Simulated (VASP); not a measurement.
# LuHg (Pm-3m) in VASP: relaxation of cell and atoms with PBEsol

Aim: the relaxation of cell and atoms of LuHg with PBEsol.

All numbers are computed with VASP 6.6.1; they aren't measurements. Logs are shortened: lines on timing, memory, paths and dates and some standing lists are left out, and cuts for length are marked.

## (1) The cell of the first run

It takes space group Pm-3m (No. 221, cubic). The conventional cell has a = 3.607 Å, b = 3.607 Å, c = 3.607 Å, α = 90.00°, β = 90.00°, γ = 90.00°. Within 4.1 Å of Lu (site symmetry m-3m) lie 8 Hg at 3.12 Å and 6 Lu at 3.61 Å. Hg (site symmetry m-3m) has 8 Lu at 3.12 Å and 6 Hg at 3.61 Å within 4.1 Å.

## (2) Relaxation of cell and atoms, PBEsol

INCAR reads:

```
PREC = Accurate
ENCUT = 600
EDIFF = 1E-6
ISMEAR = -1
SIGMA = 0.1
LREAL = F
LASPH = T
NELM = 100
ALGO = Normal
ISIF = 3
LWAVE = F
LCHARG = F
GGA = PS
IBRION = 2
NSW = 100
EDIFFG = -0.002
```

KPOINTS reads:

```
regular mesh
0
Gamma
  12 12 12
```

POSCAR reads:

```
LuHg
1.0
    3.6070000000      0.0000000000      0.0000000000
    0.0000000000      3.6070000000      0.0000000000
    0.0000000000      0.0000000000      3.6070000000
Lu Hg
1 1
Direct
    0.5000000000      0.5000000000      0.5000000000
    0.0000000000      0.0000000000      0.0000000000
```

Potentials or basis: VASP PAW PBE potentials, release 64 (Lu, Hg).

Run with:

```bash
$ cat potpaw_PBE.64/Lu/POTCAR potpaw_PBE.64/Hg/POTCAR > POTCAR
$ mpirun -np 1 vasp_std > vasp.out
```

OUTCAR:

```text
PREC = Accurate
   ENCUT = 600
   EDIFF = 1E-6
   ISMEAR = -1
   LREAL = F
   LASPH = T
   NELM = 100
   ISIF = 3
   GGA = PS
   IBRION = 2
   NSW = 100
   EDIFFG = -0.002

 ion  position               nearest neighbor table
   1  0.500  0.500  0.500-   2 3.12   2 3.12   2 3.12   2 3.12   2 3.12   2 3.12   2 3.12   2 3.12

   2  0.000  0.000  0.000-   1 3.12   1 3.12   1 3.12   1 3.12   1 3.12   1 3.12   1 3.12   1 3.12

  LATTYP: Found a simple cubic cell.
 ALAT       =     3.6070000000

  Lattice vectors:

 A1 = (   3.6070000000,   0.0000000000,   0.0000000000)
 A2 = (   0.0000000000,   3.6070000000,   0.0000000000)
 A3 = (   0.0000000000,   0.0000000000,   3.6070000000)

Analysis of symmetry for initial positions (statically):
=====================================================================
 Subroutine PRICEL returns:
 Original cell was already a primitive cell.

 Routine SETGRP: Setting up the symmetry group for a
 simple cubic supercell.

 Subroutine GETGRP returns: Found 48 space group operations
 (whereof 48 operations were pure point group operations)
 out of a pool of 48 trial point group operations.

The static configuration has the point symmetry O_h .

Analysis of symmetry for dynamics (positions and initial velocities):
=====================================================================
 Subroutine PRICEL returns:
 Original cell was already a primitive cell.

 Routine SETGRP: Setting up the symmetry group for a
 simple cubic supercell.

 Subroutine GETGRP returns: Found 48 space group operations
 (whereof 48 operations were pure point group operations)
 out of a pool of 48 trial point group operations.

The dynamic configuration has the point symmetry O_h .

 Subroutine INISYM returns: Found 48 space group operations
 (whereof 48 operations are pure point group operations),
 and found     1 'primitive' translations

----------------------------------------------------------------------------------------

                                     Primitive cell

  volume of cell :      46.9287

  direct lattice vectors                    reciprocal lattice vectors
     3.607000000  0.000000000  0.000000000     0.277238703  0.000000000  0.000000000
     0.000000000  3.607000000  0.000000000     0.000000000  0.277238703  0.000000000
     0.000000000  0.000000000  3.607000000     0.000000000  0.000000000  0.277238703

  length of vectors
     3.607000000  3.607000000  3.607000000     0.277238703  0.277238703  0.277238703

  position of ions in fractional coordinates (direct lattice)
     0.500000000  0.500000000  0.500000000
     0.000000000  0.000000000  0.000000000

  ion indices of the primitive-cell ions
   primitive index   ion index
                 1           1
                 2           2

----------------------------------------------------------------------------------------

 KPOINTS: regular mesh

Automatic generation of k-mesh.
 Grid dimensions read from file:
 generate k-points for:   12   12   12

 Generating k-lattice:

  Cartesian coordinates                     Fractional coordinates (reciprocal lattice)
     0.023103225  0.000000000  0.000000000     0.083333333  0.000000000  0.000000000
     0.000000000  0.023103225  0.000000000     0.000000000  0.083333333  0.000000000
     0.000000000  0.000000000  0.023103225     0.000000000  0.000000000  0.083333333

  Length of vectors
     0.023103225  0.023103225  0.023103225

  Shift w.r.t. Gamma in fractional coordinates (k-lattice)
     0.000000000  0.000000000  0.000000000

 Subroutine IBZKPT returns following result:
 ===========================================

 Found     84 irreducible k-points:

 Following reciprocal coordinates:
            Coordinates               Weight
  0.000000  0.000000  0.000000      1.000000
  0.083333  0.000000  0.000000      6.000000
  0.166667  0.000000  0.000000      6.000000
  0.250000  0.000000  0.000000      6.000000
  0.333333  0.000000  0.000000      6.000000
  0.416667  0.000000  0.000000      6.000000
[... 16 lines left out ...]
  0.333333  0.333333  0.000000     12.000000
  0.416667  0.333333  0.000000     24.000000
 [... further k-points ...]
   k-points           NKPTS =     84   k-points in BZ     NKDIM =     84   number of bands    NBANDS=     22
   number of dos      NEDOS =    301   number of ions     NIONS =      2
   total plane-waves  NPLWV =  27000
   dimension x,y,z NGX =    30 NGY =   30 NGZ =   30
   dimension x,y,z NGXF=    60 NGYF=   60 NGZF=   60
   ions per type =               1   1
   NGX,Y,Z   is equivalent  to a cutoff of  13.83, 13.83, 13.83 a.u.
   NGXF,Y,Z  is equivalent  to a cutoff of  27.65, 27.65, 27.65 a.u.
 SYSTEM =  unknown system
   PREC   = accura    normal or accurate (medium, high low for compatibility)
   ISTART =      0    job   : 0-new  1-cont  2-samecut
   ICHARG =      2    charge: 1-file 2-atom 10-const
   ISPIN  =      1    spin polarized calculation?
   LNONCOLLINEAR =      F non collinear calculations
   LSORBIT =      F    spin-orbit coupling
   LASPH  =      T    aspherical Exc in radial PAW
   ENCUT  =  600.0 eV  44.10 Ry    6.64 a.u.   7.20  7.20  7.20*2*pi/ulx,y,z
   NELM   =    100;   NELMIN=  2; NELMDL= -5     # of ELM steps
   EDIFF  = 0.1E-05   stopping-criterion for ELM
   LREAL  =      F    real-space projection
   EDIFFG = -.2E-02   stopping-criterion for IOM
   NSW    =    100    number of steps for IOM
   IBRION =      2    ionic relax: 0-MD 1-quasi-New 2-CG
   NFREE  =      1    steps in history (QN), initial steepest desc. (CG)
   ISIF   =      3    stress and relaxation
   ISYM   =      2    0-nonsym 1-usesym 2-fastsym
   POTIM  = 0.5000    time-step for ionic-motion
   TEBEG  =    0.0;   TEEND  =   0.0 temperature during run
   PSTRESS=    0.0 pullay stress
   NELECT =      37.0000    total number of electrons
   NUPDOWN=      -1.0000    fix difference up-down
   EMIN   =  10.00;   EMAX   =-10.00  energy-range for DOS
   EFERMI =   0.00;   METHOD = LEGACY
   ISMEAR =    -1;   SIGMA  =   0.10  broadening in eV -4-tet -1-fermi 0-gaus
   EFERMI_NEDOS =   21; number of points for ismear=-14 and -15
   IALGO  =     38    algorithm
   IMIX   =      4    mixing-type and parameters
     AMIX     =   0.40;   BMIX     =  1.00
     AMIX_MAG =   1.60;   BMIX_MAG =  1.00
  volume/ion in A,a.u.               =      23.46       158.35
  Fermi-wavevector in a.u.,A,eV,Ry     =   1.512386  2.857995 31.120754  2.287311
  Thomas-Fermi vector in A             =   2.622317
   LORBIT       =      0    0 simple, 1 ext, 2 COOP (PROOUT), +10 PAW based schemes
   GGA     = PS    functional components
   LHFCALC =     F    Hartree Fock is set to
   AEXX    =    0.0000 exact exchange contribution
   IVDW    =     0    specifies the selected vdW correction
   LEPSILON=     F    determine dielectric tensor
   LRPA    =     F    only Hartree local field effects (RPA)
 conjugate gradient relaxation of ions
 non-spin polarized calculation
  energy-cutoff  :      600.00
  volume of cell :       46.93
 maximum number of plane-waves:      1596
 NGX is ok and might be reduce to    30
   NGX = 15   NGY = 15   NGZ = 15

--------------------------------------- Ionic step        1  -------------------------------------------

 number of electron      37.0000020 magnetization

 Free energy of the ion-electron system (eV)
  ---------------------------------------------------
  ext. energy  EPLUGINS =         0.00000000
  ---------------------------------------------------
  free energy    TOTEN  =        -6.61280960 eV

  energy without entropy =       -6.56455269  energy(sigma->0) =       -6.58868115

------------------------ aborting loop because EDIFF is reached ----------------------------------------

  FORCE on cell =-STRESS in cart. coord.  units (eV):
  Direction    XX          YY          ZZ          XY          YZ          ZX
  --------------------------------------------------------------------------------------
  -------------------------------------------------------------------------------------
  Total       -0.2743706     -0.2743706     -0.2743706      0.0000000     -0.0000000     -0.0000000
  in kB       -9.3671986     -9.3671986     -9.3671986      0.0000000     -0.0000000     -0.0000000
  external PRESSURE =      -9.3671986 kB  Pullay stress =       0.0000000 kB
[... 93 lines left out ...]
  energy  without entropy=       -6.5658439018  energy(sigma->0) =       -6.59007311

--------------------------------------- Ionic step        4  -------------------------------------------

 number of electron      37.0000010 magnetization

 Free energy of the ion-electron system (eV)
  ---------------------------------------------------
  ext. energy  EPLUGINS =         0.00000000
  ---------------------------------------------------
  free energy    TOTEN  =        -6.61430574 eV

  energy without entropy =       -6.56582605  energy(sigma->0) =       -6.59006590

 E-fermi :   3.5499     XC(G=0): -11.5871

 val. band max:        3.5354315153   @ k =   0.1667   0.0000   0.0000
 cond. band min:       3.5627769922   @ k =   0.1667   0.0833   0.0000
 fundamental gap:      0.0273454769
 Fermi energy:         3.5498539105

 k-point     1 :       0.0000    0.0000    0.0000
  band No.  band energies     occupation
      1     -53.2501      2.00000
      2     -23.8336      2.00000
      3     -23.8336      2.00000
      4     -23.8336      2.00000
      5      -5.3399      2.00000
      6      -4.4943      2.00000
[... 574 lines left out ...]
      6      -4.3323      2.00000
[... 14 lines left out ...]
     21       6.2378      0.00000
     22       7.1228      0.00000

 [... further k-points ...]
[... 5 lines left out ...]
  --------------------------------------------------------------------------------------
  -------------------------------------------------------------------------------------
  Total       -0.0023508     -0.0023508     -0.0023508      0.0000000     -0.0000000      0.0000000
  in kB       -0.0812105     -0.0812105     -0.0812105      0.0000000     -0.0000000      0.0000000
  external PRESSURE =      -0.0812105 kB  Pullay stress =       0.0000000 kB
[... 17 lines left out ...]
  FREE ENERGIE OF THE ION-ELECTRON SYSTEM (eV)
  ---------------------------------------------------
  free  energy   TOTEN  =        -6.6143057427 eV

  energy  without entropy=       -6.5658260486  energy(sigma->0) =       -6.59006590

 reached required accuracy - stopping structural energy minimisation
```

It took 2.3 min on 1 thread of AMD EPYC 9R45 (Zen 5), shared host; peak memory 0.25 GiB.

Results:

```yaml
Free_energy: -6.6143 eV
Relaxed_volume: 23.19 Å³/atom
Relaxed_cell: a = 3.593 Å, b = 3.593 Å, c = 3.593 Å, α = 90.00°, β = 90.00°, γ = 90.00°
Space_group_after_relaxing_to_0.1_Å: Pm-3m (No. 221)
Energy_gained_by_relaxing: 0.7 meV/atom
Ionic_steps: 4
Pressure_after_relaxing: 0.0 GPa
Band_gap_on_the_k_mesh: zero (an odd number of electrons rules out a gap without spin polarisation)
```

The path:
| step | energy change (eV) | largest force (eV/Å) | pressure (GPa) | volume (Å³) |
| --- | --- | --- | --- | --- |
| 1 | 0.0000 | 0.0000 | -0.94 | 46.93 |
| 2 | -0.0006 | 0.0000 | 0.49 | 46.00 |
| 3 | -0.0015 | 0.0000 | -0.07 | 46.43 |
| 4 | -0.0015 | 0.0000 | -0.01 | 46.38 |

Final structure:
```
Lu Hg
1.0
     3.59285    0.00000    0.00000
     0.00000    3.59285    0.00000
     0.00000    0.00000    3.59285
Lu Hg
1 1
Cartesian
  1.7964 1.7964 1.7964
  0.0000 0.0000 0.0000
```

Caveat: the PAW data sets were made with another functional, which shifts forces and pressure a little; spin-orbit coupling is left out, which moves the levels of the heavy elements.

The gap in the log of VASP goes by the Fermi energy; the results here count the filled bands.